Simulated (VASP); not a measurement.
# NaPt2 (Fd-3m) in VASP: a series of runs, part 2 of 2

VASP 6.6.1.

### Step 3. Single point, r2SCAN

This run uses another cell than the first one, of 16.56 Å³/atom.

File POSCAR:

```
NaPt2
1.0
    0.0000000000      3.6765227000      3.6765227000
    3.6765227000      0.0000000000      3.6765227000
    3.6765227000      3.6765227000      0.0000000000
Na Pt
2 4
Direct
    0.7500000000      0.7500000000      0.7500000000
    0.5000000000      0.5000000000      0.5000000000
    0.1250000000      0.1250000000      0.1250000000
    0.6250000000      0.1250000000      0.1250000000
    0.1250000000      0.1250000000      0.6250000000
    0.1250000000      0.6250000000      0.1250000000
```

File INCAR.step1:

```
PREC     = Accurate       # precision mode
ENCUT    = 520            # plane-wave cutoff, eV
ISMEAR   = -1             # smearing method
SIGMA    = 0.1            # smearing width, eV
LREAL    = False          # projectors in reciprocal space
LASPH    = True           # aspherical terms in the spheres
NELM     = 100            # most SCF steps
NBANDS   = 36             # bands
GGA      = PE             # functional
ALGO     = Normal         # electronic algorithm
EDIFF    = 1E-4           # SCF threshold, eV
LWAVE    = True           # write WAVECAR
LCHARG   = False          # write CHGCAR
```

File INCAR.step2:

```
PREC     = Accurate       # precision mode
ENCUT    = 520            # plane-wave cutoff, eV
EDIFF    = 1E-6           # SCF threshold, eV
ISMEAR   = -1             # smearing method
SIGMA    = 0.1            # smearing width, eV
LREAL    = False          # projectors in reciprocal space
LASPH    = True           # aspherical terms in the spheres
NELM     = 100            # most SCF steps
ALGO     = Normal         # electronic algorithm
ISIF     = 2              # what is computed and relaxed
LWAVE    = False          # write WAVECAR
LCHARG   = True           # write CHGCAR
METAGGA  = R2SCAN         # meta-GGA
LMIXTAU  = True         
LELF     = True           # ELF
LVHAR    = True         
NBANDS   = 36             # bands
ISTART   = 1
```

File KPOINTS:

```
regular mesh
0
Gamma
  8 8 8
```

Potentials or basis: VASP PAW PBE potentials, release 64 (Na_pv, Pt).

Launch:

```sh
cat potpaw_PBE.64/Na_pv/POTCAR potpaw_PBE.64/Pt/POTCAR > POTCAR
cp INCAR.step1 INCAR
mpirun -np 1 vasp_std > vasp.out
cp INCAR.step2 INCAR
mpirun -np 1 vasp_std > vasp.out
```

OUTCAR:

```text
PREC = Accurate
   ENCUT = 520
   EDIFF = 1E-6
   ISMEAR = -1
   LREAL = False
   LASPH = True
   NELM = 100
   ISIF = 2
   METAGGA = R2SCAN
   ISTART = 1

 ion  position               nearest neighbor table
   1  0.750  0.750  0.750-   4 3.05   6 3.05   4 3.05   6 3.05   3 3.05   5 3.05   3 3.05   5 3.05
                             3 3.05   5 3.05   4 3.05   6 3.05
   2  0.500  0.500  0.500-   3 3.05   5 3.05   3 3.05   5 3.05   4 3.05   6 3.05   4 3.05   6 3.05
                             6 3.05   3 3.05   5 3.05   4 3.05
   3  0.125  0.125  0.125-   4 2.60   5 2.60   6 2.60   5 2.60   6 2.60   4 2.60   2 3.05   1 3.05
                             2 3.05   1 3.05   2 3.05   1 3.05
   4  0.625  0.125  0.125-   3 2.60   5 2.60   6 2.60   3 2.60   5 2.60   6 2.60   2 3.05   1 3.05
                             2 3.05   1 3.05   1 3.05   2 3.05
   5  0.125  0.125  0.625-   3 2.60   3 2.60   4 2.60   6 2.60   6 2.60   4 2.60   2 3.05   1 3.05
                             2 3.05   1 3.05   1 3.05   2 3.05
   6  0.125  0.625  0.125-   3 2.60   5 2.60   3 2.60   4 2.60   5 2.60   4 2.60   2 3.05   1 3.05
                             2 3.05   1 3.05   2 3.05   1 3.05

  LATTYP: Found a face centered cubic cell.
 ALAT       =     7.3530454000

  Lattice vectors:

 A1 = (   0.0000000000,   3.6765227000,   3.6765227000)
 A2 = (   3.6765227000,   0.0000000000,   3.6765227000)
 A3 = (   3.6765227000,   3.6765227000,   0.0000000000)

Analysis of symmetry for initial positions (statically):
=====================================================================
 Subroutine PRICEL returns:
 Original cell was already a primitive cell.

 Routine SETGRP: Setting up the symmetry group for a
 face centered cubic supercell.

 Subroutine GETGRP returns: Found 48 space group operations
 (whereof 24 operations were pure point group operations)
 out of a pool of 48 trial point group operations.

The static configuration has the point symmetry T_d .
 The point group associated with its full space group is O_h .

Analysis of symmetry for dynamics (positions and initial velocities):
=====================================================================
 Subroutine PRICEL returns:
 Original cell was already a primitive cell.

 Routine SETGRP: Setting up the symmetry group for a
 face centered cubic supercell.

 Subroutine GETGRP returns: Found 48 space group operations
 (whereof 24 operations were pure point group operations)
 out of a pool of 48 trial point group operations.

The dynamic configuration has the point symmetry T_d .
 The point group associated with its full space group is O_h .

 Subroutine INISYM returns: Found 48 space group operations
 (whereof 24 operations are pure point group operations),
 and found     1 'primitive' translations

----------------------------------------------------------------------------------------

                                     Primitive cell

  volume of cell :      99.3898

  direct lattice vectors                    reciprocal lattice vectors
     0.000000000  3.676522700  3.676522700    -0.135998072  0.135998072  0.135998072
     3.676522700  0.000000000  3.676522700     0.135998072 -0.135998072  0.135998072
     3.676522700  3.676522700  0.000000000     0.135998072  0.135998072 -0.135998072

  length of vectors
[... 47 lines left out ...]
  0.000000  0.000000  0.000000      1.000000
  0.125000  0.000000  0.000000      8.000000
  0.250000  0.000000  0.000000      8.000000
  0.375000  0.000000  0.000000      8.000000
  0.500000  0.000000  0.000000      4.000000
  0.125000  0.125000  0.000000      6.000000
[... 16 lines left out ...]
  0.500000  0.250000  0.125000     48.000000
 -0.375000  0.250000  0.125000     24.000000
 [... further k-points ...]
   k-points           NKPTS =     29   k-points in BZ     NKDIM =     29   number of bands    NBANDS=     36
   number of dos      NEDOS =    301   number of ions     NIONS =      6
   total plane-waves  NPLWV =  64000
   dimension x,y,z NGX =    40 NGY =   40 NGZ =   40
   dimension x,y,z NGXF=    80 NGYF=   80 NGZF=   80
   ions per type =               2   4
   NGX,Y,Z   is equivalent  to a cutoff of  12.79, 12.79, 12.79 a.u.
   NGXF,Y,Z  is equivalent  to a cutoff of  25.58, 25.58, 25.58 a.u.
 SYSTEM =  unknown system
   PREC   = accura    normal or accurate (medium, high low for compatibility)
   ISTART =      1    job   : 0-new  1-cont  2-samecut
   ICHARG =      0    charge: 1-file 2-atom 10-const
   ISPIN  =      1    spin polarized calculation?
   LNONCOLLINEAR =      F non collinear calculations
   LSORBIT =      F    spin-orbit coupling
   LASPH  =      T    aspherical Exc in radial PAW
   ENCUT  =  520.0 eV  38.22 Ry    6.18 a.u.   9.67  9.67  9.67*2*pi/ulx,y,z
   NELM   =    100;   NELMIN=  2; NELMDL=  0     # of ELM steps
   EDIFF  = 0.1E-05   stopping-criterion for ELM
   LREAL  =      F    real-space projection
   EDIFFG = 0.1E-04   stopping-criterion for IOM
   NSW    =      0    number of steps for IOM
   IBRION =     -1    ionic relax: 0-MD 1-quasi-New 2-CG
   NFREE  =      0    steps in history (QN), initial steepest desc. (CG)
   ISIF   =      2    stress and relaxation
   ISYM   =      2    0-nonsym 1-usesym 2-fastsym
   POTIM  = 0.5000    time-step for ionic-motion
   TEBEG  =    0.0;   TEEND  =   0.0 temperature during run
   PSTRESS=    0.0 pullay stress
   NELECT =      54.0000    total number of electrons
   NUPDOWN=      -1.0000    fix difference up-down
   EMIN   =  10.00;   EMAX   =-10.00  energy-range for DOS
   EFERMI =   0.00;   METHOD = LEGACY
   ISMEAR =    -1;   SIGMA  =   0.10  broadening in eV -4-tet -1-fermi 0-gaus
   EFERMI_NEDOS =   21; number of points for ismear=-14 and -15
   IALGO  =     38    algorithm
   IMIX   =      4    mixing-type and parameters
     AMIX     =   0.40;   BMIX     =  1.00
     AMIX_MAG =   1.60;   BMIX_MAG =  1.00
  volume/ion in A,a.u.               =      16.56       111.79
  Fermi-wavevector in a.u.,A,eV,Ry     =   1.335854  2.524397 24.279659  1.784505
  Thomas-Fermi vector in A             =   2.464525
   LORBIT       =      0    0 simple, 1 ext, 2 COOP (PROOUT), +10 PAW based schemes
   METAGGA = R2SCAN    functional components
   LHFCALC =     F    Hartree Fock is set to
   AEXX    =    0.0000 exact exchange contribution
   IVDW    =     0    specifies the selected vdW correction
   LEPSILON=     F    determine dielectric tensor
   LRPA    =     F    only Hartree local field effects (RPA)
 non-spin polarized calculation
  energy-cutoff  :      520.00
  volume of cell :       99.39
 maximum number of plane-waves:      2698
   NGX = 19   NGY = 19   NGZ = 19

 number of electron      54.0000011 magnetization

 Free energy of the ion-electron system (eV)
  ---------------------------------------------------
  ext. energy  EPLUGINS =         0.00000000
  ---------------------------------------------------
  free energy    TOTEN  =      -215.62100047 eV

  energy without entropy =     -215.54272071  energy(sigma->0) =     -215.58186059

 E-fermi :   6.7499     XC(G=0): -12.3532

 val. band max:        6.7262377915   @ k =   0.5000   0.3750   0.1250
 cond. band min:       6.8121066812   @ k =   0.3750   0.2500   0.0000
 fundamental gap:      0.0858688896
 Fermi energy:         6.7499494559

 k-point     1 :       0.0000    0.0000    0.0000
  band No.  band energies     occupation
      1     -17.2729      2.00000
      2     -17.2724      2.00000
      3     -17.2724      2.00000
      4     -17.2256      2.00000
      5     -17.2251      2.00000
      6     -17.2251      2.00000
[... 925 lines left out ...]
     35      15.0720      0.00000
     36      16.7598      0.00000

 [... further k-points ...]

------------------------ aborting loop because EDIFF is reached ----------------------------------------

  FORCE on cell =-STRESS in cart. coord.  units (eV):
  Direction    XX          YY          ZZ          XY          YZ          ZX
  --------------------------------------------------------------------------------------
  -------------------------------------------------------------------------------------
  Total        6.4692966      6.4692966      6.4692966      0.0000000      0.0000000      0.0000000
  in kB      104.2859721    104.2859721    104.2859721      0.0000000      0.0000000      0.0000000
  external PRESSURE =     104.2859721 kB  Pullay stress =       0.0000000 kB

 VOLUME and BASIS-vectors are now :
 -----------------------------------------------------------------------------
  energy-cutoff  :      520.00
  volume of cell :       99.39
      direct lattice vectors                 reciprocal lattice vectors
     0.000000000  3.676522700  3.676522700    -0.135998072  0.135998072  0.135998072
     3.676522700  0.000000000  3.676522700     0.135998072 -0.135998072  0.135998072
     3.676522700  3.676522700  0.000000000     0.135998072  0.135998072 -0.135998072

 POSITION                                       TOTAL-FORCE (eV/Angst)
 -----------------------------------------------------------------------------------
      5.51478      5.51478      5.51478        -0.000000      0.000000     -0.000000
      3.67652      3.67652      3.67652         0.000000     -0.000000      0.000000
      0.91913      0.91913      0.91913        -0.000000      0.000000      0.000000
      0.91913      2.75739      2.75739        -0.000000      0.000000      0.000000
      2.75739      2.75739      0.91913        -0.000000      0.000000      0.000000
      2.75739      0.91913      2.75739        -0.000000      0.000000      0.000000
 -----------------------------------------------------------------------------------
    total drift:                                0.000000     -0.000000      0.000000

  FREE ENERGIE OF THE ION-ELECTRON SYSTEM (eV)
  ---------------------------------------------------
  free  energy   TOTEN  =      -215.6210004737 eV

  energy  without entropy=     -215.5427207112  energy(sigma->0) =     -215.58186059
```

Run time: 2.8 min. Hardware: 1 thread of Intel Xeon 6975P-C (Granite Rapids), shared host; peak memory 0.29 GiB.

Results:

```yaml
Free_energy: -215.6210 eV
Pressure: 10.4 GPa
Band_gap_on_the_k_mesh: zero (bands 27 and 28 overlap by 2.58 eV)
```

Caveat: the cell stands under pressure; the PAW data sets were made with another functional, which shifts forces and pressure a little; spin-orbit coupling is left out, which moves the levels of the heavy elements.
